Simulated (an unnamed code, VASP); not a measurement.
## Si127S (S_Si): VASP beside the unnamed code

One calculation is typed for both programs; each brings its own data sets. How far apart do they land? The cell is taken from a series of runs on this material, whose earlier steps may have relaxed, scaled, displaced or heated it; both programs get it as it stands.

Program: the unnamed code. Level of theory: plane waves, with VASP 6.6.1 beside it; PBEsol. Results are calculated unless marked as measured.

### 1. The starting structure

The cell holds 128 atoms: 127 Si and 1 S. Its edges and angles: a = 15.368 Å, b = 15.368 Å, c = 15.368 Å, α = 60.0°, β = 60.0°, γ = 60.0°. It derives from Si (Si (Fd-3m)). Nearest the centre at fractional (0.438, 0.438, 0.438): S128 at 0.03 Å, Si45 at 2.42 Å, Si51 at 2.42 Å, Si75 at 2.43 Å, Si43 at 2.44 Å, Si48 at 3.85 Å, Si19 at 3.85 Å, Si13 at 3.85 Å. The cell carries charge +2.

### 2. VASP: single point, PBEsol

A single point takes one fixed geometry, so differences don't come from the geometry; what else differs is listed under the comparison.

Lines of VASP's logs that name or quote its potential files are left out.

Input file INCAR:

```
SYSTEM = Si127S
PREC = Accurate
ENCUT = 400
EDIFF = 1E-06
NELM = 120
ISMEAR = 0
SIGMA = 0.01
LREAL = Auto
ALGO = Normal
GGA = PS
NELECT = 512
NBANDS = 352
LORBIT = 11
LWAVE = .FALSE.
LCHARG = .FALSE.
ISIF = 2
ISYM = 0
LASPH = .TRUE.
GGA_COMPAT = .FALSE.
EFERMI = MIDGAP
KPAR = 4
```

Input file POSCAR:

```
Si127S
1.0
    0.0000000000     10.8669542739     10.8669542739
   10.8669542739      0.0000000000     10.8669542739
   10.8669542739     10.8669542739      0.0000000000
Si S
127 1
Direct
    0.1872678458      0.1872172425      0.1873003572
    0.1249010900      0.1246736100      0.1247644313
[... 2 atom lines left out ...]
    0.1867094107      0.1866432282      0.6880095444
[... 5 atom lines left out ...]
    0.1850147867      0.4388348283      0.4389073420
[... 1 atom line left out ...]
    0.1856609885      0.4388041031      0.6862546502
    0.1240360726      0.3736672895      0.6258344940
[... 1 atom line left out ...]
    0.1256643399      0.3742159103      0.8751699796
    0.1867139385      0.6879412555      0.1867141576
[... 1 atom line left out ...]
    0.1856054502      0.6861769302      0.4389222266
    0.1240291823      0.6257615100      0.3737319159
    0.1869478018      0.6880016585      0.6880564414
    0.1240417559      0.6257410910      0.6258658043
[... 5 atom lines left out ...]
    0.1256611859      0.8751062430      0.3742870045
[... 6 atom lines left out ...]
    0.4389375497      0.1848941170      0.4389455972
[... 1 atom line left out ...]
    0.4390158814      0.1855237622      0.6861563395
    0.3737334014      0.1239146858      0.6258712660
[... 1 atom line left out ...]
    0.3743209648      0.1256334170      0.8750803534
    0.4389632278      0.4388354894      0.1850305919
    0.3741019811      0.3739563610      0.1252720108
    0.3726068448      0.3725023394      0.3726365668
    0.4394748900      0.4393442385      0.6861850947
    0.3733379561      0.3732076735      0.6305391345
[... 1 atom line left out ...]
    0.3742297781      0.3740055702      0.8751367073
    0.4389916655      0.6861160220      0.1855977408
    0.3737376794      0.6257549068      0.1240351917
    0.4394544438      0.6860915833      0.4394547834
    0.3732505670      0.6306042491      0.3732714497
[... 1 atom line left out ...]
    0.3740299883      0.6261883403      0.6263048116
[... 3 atom lines left out ...]
    0.3743470344      0.8750754233      0.1256412461
[... 1 atom line left out ...]
    0.3742009838      0.8750515131      0.3741322651
[... 4 atom lines left out ...]
    0.6880153365      0.1866302840      0.1867152453
[... 1 atom line left out ...]
    0.6863315384      0.1854806959      0.4389140443
    0.6258618217      0.1239455365      0.3737331869
    0.6880650904      0.1868768341      0.6880650136
    0.6259471490      0.1238454465      0.6258597898
[... 2 atom lines left out ...]
    0.6863344520      0.4387787861      0.1856126163
    0.6258877992      0.3736473967      0.1240025667
    0.6863295680      0.4393469216      0.4393979448
    0.6309534013      0.3730796343      0.3732258118
[... 1 atom line left out ...]
    0.6263245386      0.3739571608      0.6262497692
[... 2 atom lines left out ...]
    0.6880703444      0.6880040696      0.1869452711
    0.6259298258      0.6257251732      0.1240111787
[... 1 atom line left out ...]
    0.6263027143      0.6261971630      0.3740151031
[... 15 atom lines left out ...]
    0.8752646785      0.1255689572      0.3742275623
[... 5 atom lines left out ...]
    0.8752871465      0.3741746258      0.1256191378
[... 1 atom line left out ...]
    0.8752974816      0.3739866307      0.3741249804
[... 20 atom lines left out ...]
    0.4367580506      0.4367923399      0.4368771978
```

Input file KPOINTS:

```
Points of the shifted mesh
8
Reciprocal
 0.2500000000  0.2500000000  0.2500000000 1
 0.2500000000  0.2500000000  0.7500000000 1
 0.2500000000  0.7500000000  0.2500000000 1
 0.2500000000  0.7500000000  0.7500000000 1
 0.7500000000  0.2500000000  0.2500000000 1
 0.7500000000  0.2500000000  0.7500000000 1
 0.7500000000  0.7500000000  0.2500000000 1
 0.7500000000  0.7500000000  0.7500000000 1
```

Potentials, in the order of the species: Si and S (PBE family, release 64).

On the command line:

```
$ mpirun -np 16 vasp_std
```

Numbers of over 12 decimals in the logs are rounded to 6 here.

Output:

```text
[banner, memory and clock lines left out]
running   16 mpi-ranks, on    1 nodes
[...]
|                                                                             |
|           W    W    AA    RRRRR   N    N  II  N    N   GGGG   !!!           |
|           W    W   A  A   R    R  NN   N  II  NN   N  G    G  !!!           |
|           W    W  A    A  R    R  N N  N  II  N N  N  G       !!!           |
|           W WW W  AAAAAA  RRRRR   N  N N  II  N  N N  G  GGG   !            |
|           WW  WW  A    A  R   R   N   NN  II  N   NN  G    G                |
|           W    W  A    A  R    R  N    N  II  N    N   GGGG   !!!           |
|                                                                             |
|     For optimal performance we recommend to set                             |
|       NCORE = 2 up to number-of-cores-per-socket                            |
|     NCORE specifies how many cores store one orbital (NPAR=cpu/NCORE).      |
|     This setting can greatly improve the performance of VASP for DFT.       |
[...]
DAV:   5    -0.760172029466E+03   -0.11093E+00   -0.11068E+00  6992   0.127E+00BRMIX: very serious problems
 the old and the new charge density differ
 old charge density:   514.00000 new  512.00000
BRMIX: very serious problems
 the old and the new charge density differ
 old charge density:   514.00000 new  512.00000
BRMIX: very serious problems
 the old and the new charge density differ
 old charge density:   514.00000 new  512.00000
BRMIX: very serious problems
 the old and the new charge density differ
 old charge density:   514.00000 new  512.00000
    0.398E+01
DAV:   6    -0.749816013418E+03    0.10356E+02   -0.51793E+00  7152   0.336E+00    0.239E+01
DAV:   7    -0.745476119828E+03    0.43399E+01   -0.13637E+01  6920   0.438E+00    0.239E+00
DAV:   8    -0.745520690703E+03   -0.44571E-01   -0.18639E+00  6616   0.187E+00    0.273E+00
DAV:   9    -0.745521991520E+03   -0.13008E-02   -0.12401E-01  6560   0.431E-01    0.176E+00
[...]
DAV:  16    -0.745513481646E+03    0.10852E-04   -0.77338E-05  6960   0.124E-02    0.252E-02
DAV:  17    -0.745513487391E+03   -0.57452E-05   -0.43111E-05  6368   0.605E-03    0.933E-03
DAV:  18    -0.745513487021E+03    0.36979E-06   -0.54065E-06  5968   0.343E-03
   1 F= -.74551349E+03 E0= -.74551349E+03  d E =-.949309E-64
```

From OUTCAR (step 2):

```text
  FREE ENERGIE OF THE ION-ELECTRON SYSTEM (eV)
  ---------------------------------------------------
  free  energy   TOTEN  =      -745.5134870215 eV

  energy  without entropy=     -745.5134870215  energy(sigma->0) =     -745.51348702
```

The run ends at a pressure of -1.15 GPa, with forces up to 0.12 eV/Å.

### 3. The unnamed code: single point, PBEsol

The unnamed code runs on its PAW soft_1 files.

The same cell, functional and mesh now go to the unnamed code.

Input file input.yaml:

```yaml
crystal:
  checkpoint: "../qp2.relax.run"
  host: checkpoint
total_charge: 2
basis:
  ecutwfc: 420
  xc_grid: 2
hamiltonian:
  xc: pbesol
  pseudopotentials: { kind: paw, paw: { folder: soft_1 }, xc_functional: pbe }
kpoints:
  mp_grid: { grid: [2, 2, 2], shift: [0.5, 0.5, 0.5] }
scf:
  occupations: { method: fixed }
  max_iter: 100
output:
  forces: true
  charged_corrections:
    epsilon: 13.28
    static_epsilon: 13.28
    defect_position: [0.4375, 0.4375, 0.4375]
  eigenvalues: true
checkpoint:
  write: "../qp2.fdefault.run"
  compress: false
  write_wavefunctions: false
  write_every: 100000
```

On the command line:

```
$ dft run input.yaml --threads 8 --pin off --max-ram 18841MiB --backend cpu --events-out ev --progress --plain --runs-dir out
```

Output:

```text
crystal.checkpoint: the structure is that of <dir>, a `relax` run, at its step 6: its result, under pbesol at a charge of 2 e; 128 atoms read, 0 with a starting moment; no density is read with it (checkpoint.read); crystal.structure_sha256 for this input is
Engine: dft, aarch64-unknown-linux-gnu
Pseudopotentials: kind: paw
Pseudopotential: Si, paw, valence charge 4, recommended cutoff 420 eV (normal), soft_1/Si.paw
Pseudopotential: S, paw, valence charge 6, recommended cutoff 420 eV (normal), soft_1/S.paw
Functional definition: PBEsol
  exchange = pbesol_x
  correlation = pbesol_c
Crystal: 128 atoms, lattice volume = 2566.572 Å³
Basis set: ecut = 420 eV, 50237 PW (Γ), exchange–correlation on 216×216×216 points (8 copies of the dense FFT grid, shifted against one another)
Bands: 384, of which v1, the nominal top of the filled ones, is band 256 counted from 1 (255 counted from 0)
Symmetry: 1 space group operations
Space group: P1 (ITA 1), of the structure as read, at distance tolerance 1.4e-4 Å
k-points: 4 of 8 (time reversal used)
Non-local potential: Si, projectors of the file, l = 0: 2, l = 1: 2, l = 2: 1
Non-local potential: S, projectors of the file, l = 0: 2, l = 1: 2, l = 2: 1
PAW form: soft (Blöchl's): semilocal exchange-correlation on the pseudo side does not see the compensation charge
PAW frozen core: Si, regenerated for the run's functional, and the local potential with it (the file was generated under x = pbe(κ = 0.804, μ = 0.219515), c = pbe(β = 0.066725))
PAW frozen core: S, regenerated for the run's functional, and the local potential with it (the file was generated under x = pbe(κ = 0.804, μ = 0.219515), c = pbe(β = 0.066725))
PAW one-centre angular grid: Si, 110 points (default); XC on 64 Gauss nodes
PAW one-centre angular grid: S, 110 points (default); XC on 64 Gauss nodes
Initial density: superposition of atomic densities (chi_scale 0.1, normalization cell, long waves kept (reshape's long-wave potential 0.23 eV rms))
Initial wavefunctions: pseudopotential atomic-orbital guess
Functional: x = pbesol(κ = 0.804, μ = 0.123457), c = pbesol(β = 0.046)
SCF iter   1: F=—  HF=-79845.824861 eV  |F-HF|=—  |Δ(HF+E_count)|=         —  Δρ=4.72e-2  dr2=7.56e1  ethr=3.10e-3  ⟨swp⟩=6.0  Hψ=6109  notcnv=0  defer=492
preconditioner: auto → Resta (q_TF=auto, 2.086 Å⁻¹)  ε∞=5.3  [insulator: Δε(μ)=0.995 eV  Ē_g=8.044 eV  n_scr=410 (ndim 8)  ℏωp=16.6 eV  f_vac=0.000  ε∞_Penn≈5.3]
SCF iter   2: F=—  HF=-79831.622181 eV  |F-HF|=—  |Δ(HF+E_count)|=    1.42e1  Δρ=2.61e-2  dr2=1.78e1  ethr=3.10e-3  ⟨swp⟩=3.0  Hψ=2824  notcnv=0  defer=496
SCF iter   3: F=—  HF=-79826.849570 eV  |F-HF|=—  |Δ(HF+E_count)|=    4.77e0  Δρ=4.89e-3  dr2=1.42e0  ethr=3.10e-3  ⟨swp⟩=3.0  Hψ=2084  notcnv=0  defer=152
automatic band count: iteration 3 solves 297 bands in place of 384: the levels show a gap, and the empty bands left out lie too high to hold charge; the band table lists the bands solved (type scf.n_extra_bands for more)
SCF iter   4: F=—  HF=-79826.661718 eV  |F-HF|=—  |Δ(HF+E_count)|=   1.88e-1  Δρ=1.29e-3  dr2=4.75e-2  ethr=2.78e-4  ⟨swp⟩=6.2  Hψ=2184  notcnv=0  defer=155
SCF iter   5: F=—  HF=-79826.692520 eV  |F-HF|=—  |Δ(HF+E_count)|=   3.08e-2  Δρ=2.75e-4  dr2=4.56e-3  ethr=9.27e-6  ⟨swp⟩=4.0  Hψ=2333  notcnv=0  defer=155
SCF iter   6: F=—  HF=-79826.694459 eV  |F-HF|=—  |Δ(HF+E_count)|=   1.94e-3  Δρ=7.06e-5  dr2=4.21e-4  ethr=8.90e-7  ⟨swp⟩=2.2  Hψ=1642  notcnv=0  defer=156
SCF iter   7: F=—  HF=-79826.694542 eV  |F-HF|=—  |Δ(HF+E_count)|=   8.27e-5  Δρ=1.82e-5  dr2=1.40e-5  ethr=8.23e-8  ⟨swp⟩=2.0  Hψ=2064  notcnv=0  defer=155
SCF iter   8: F=—  HF=-79826.694365 eV  |F-HF|=—  |Δ(HF+E_count)|=   1.77e-4  Δρ=3.60e-6  dr2=4.75e-7  ethr=2.74e-9  ⟨swp⟩=2.0  Hψ=2212  notcnv=0  defer=155
SCF iter   9: F=-79826.694365 eV  HF=-79826.694365 eV  |F-HF|=1.48e-8  |Δ(HF+E_count)|=   2.06e-7  Δρ=8.39e-7  dr2=4.36e-8  ethr=1.95e-11  ⟨swp⟩=20.5  Hψ=7954  notcnv=0
SCF 1 converged in 9 iterations: F = -79826.694365 eV  dr2 = 4.36e-8
  greatest PAW one-centre occupation: 0.851 electrons in one spin orbital (limit 2), on the S atom at site 42 (counted from 0), in its partial waves of l = 0
SCF converged after 9 iterations
Free energy (F): -79826.694365 eV
Harris-Foulkes:  -79826.694365 eV  (|F-HF|=1.48e-8)
Internal energy: -79826.694365 eV  (E = F + TS)
E sigma→0 (E₀):  -79826.694365 eV
Fermi energy:    6.054681 eV
--- Per-component energies (eV) ---
  E_band       = 528.783960
  E_kinetic    = 5219.946844
  E_local      = -3251.391782  (includes V_loc(G=0)·N_el)
  E_nonlocal   = 2938.218370
  E_hartree    = 975.296565
  E_xc         = -7161.718138
  E_vxc        = -6117.879389  (∫ρ·V_xc dr)
  E_paw        = -63804.650420  (= ΣΔE_a)
  E_vpaw       = -210.708347  (= ΣTr[D̂ρ^β])
  E_aug_tail   = 0.004793  (compensation charges beyond the density's cutoff)
  E_ewald      = -14746.470755
[...]
k-point 1: bands = [... 252 lower, 5.5952, 5.6688, 5.8089, 5.9412, 6.5231, 6.8122, 6.9426, 7.0859, ... 37 higher]
  k-point 2: bands = [... 252 lower, 5.5952, 5.6689, 5.8089, 5.9412, 6.5238, 6.8119, 6.9426, 7.0859, ... 37 higher]
  k-point 3: bands = [... 252 lower, 5.5953, 5.6688, 5.8089, 5.9410, 6.5246, 6.8111, 6.9425, 7.0856, ... 37 higher]
```

Run time: 2.2 min. Hardware: 8 threads of Arm Neoverse V2, shared host; peak memory 15 GiB.

In the SCF lines HF is the Harris–Foulkes energy and dr2 the Hartree energy of the density residual, in eV; the loop may stop once dr2 is under the threshold and the program's other checks hold. Hψ counts applications of the Hamiltonian.

### 4. Differences

Known differences besides the potentials themselves: fixed occupations in the unnamed code, narrow Gaussian smearing in VASP; the cutoff is 420 eV in the unnamed code and 400 eV in VASP (PREC = Accurate, projectors in real space); the unnamed code makes its cores anew for this functional, VASP keeps those of its PBE data sets. Total energies have different zeros and are not compared.

Both answers:

| quantity | unnamed code | VASP | difference |
| --- | --- | --- | --- |
| gap on the k mesh (eV) | 0.241 | 0.238 | +0.003 |

Forces on 8 of the 128 atoms, those with the largest forces and the largest differences (eV/Å; atoms numbered as in POSCAR):

| atom | unnamed code x, y, z | VASP x, y, z |
| --- | --- | --- |
| Si12 | 0.022, 0.036, 0.036 | 0.023, 0.037, 0.038 |
| Si36 | 0.036, 0.023, 0.035 | 0.037, 0.024, 0.036 |
| Si42 | 0.036, 0.035, 0.023 | 0.037, 0.036, 0.024 |
| Si45 | -0.028, -0.028, 0.017 | -0.031, -0.031, 0.021 |
| Si47 | 0.034, 0.032, 0.029 | 0.034, 0.033, 0.030 |
| Si51 | -0.034, 0.019, -0.031 | -0.037, 0.023, -0.034 |
| Si75 | 0.026, -0.042, -0.040 | 0.029, -0.045, -0.042 |
| S128 | 0.057, 0.070, 0.072 | 0.057, 0.070, 0.073 |

The forces differ by 0.9 meV/Å r.m.s., which is 4.6 % of the r.m.s. force of 0.020 eV/Å (both taken over all components). A gap on the mesh is an upper bound, since the band edges may lie between its points. The cell carries a charge of +2 e against a uniform background, so its pressure also hangs on how the neutralising background is counted, and in a defect's cell a gap may be the spacing between its levels.

### 5. Results

* difference in gap on the k mesh (single point, PBEsol): 0.0027 eV

What this shows: The difference in gap on the k mesh is 0.0027 eV (single point, PBEsol), within the 0.08 eV picked in this series as the mark of a large difference. Such differences can come from data sets, numerical settings and the points named under the comparisons, not from the functional's error against experiment.

[Lines on the potential files, build, host, timing and source positions are cut from VASP's logs without a mark.]

[Logs are printed without paths, hosts, clocks, repeated set-up lines and the standing remarks that a program may print on its own settings, such as how far it seeks lower states.]

[Hosts, paths, dates, database ids (printed as entryN), source tags and the programs' standing remarks are cut or masked in the printed files.]

[VASP runs that did not converge can be left out without a line of their own.]
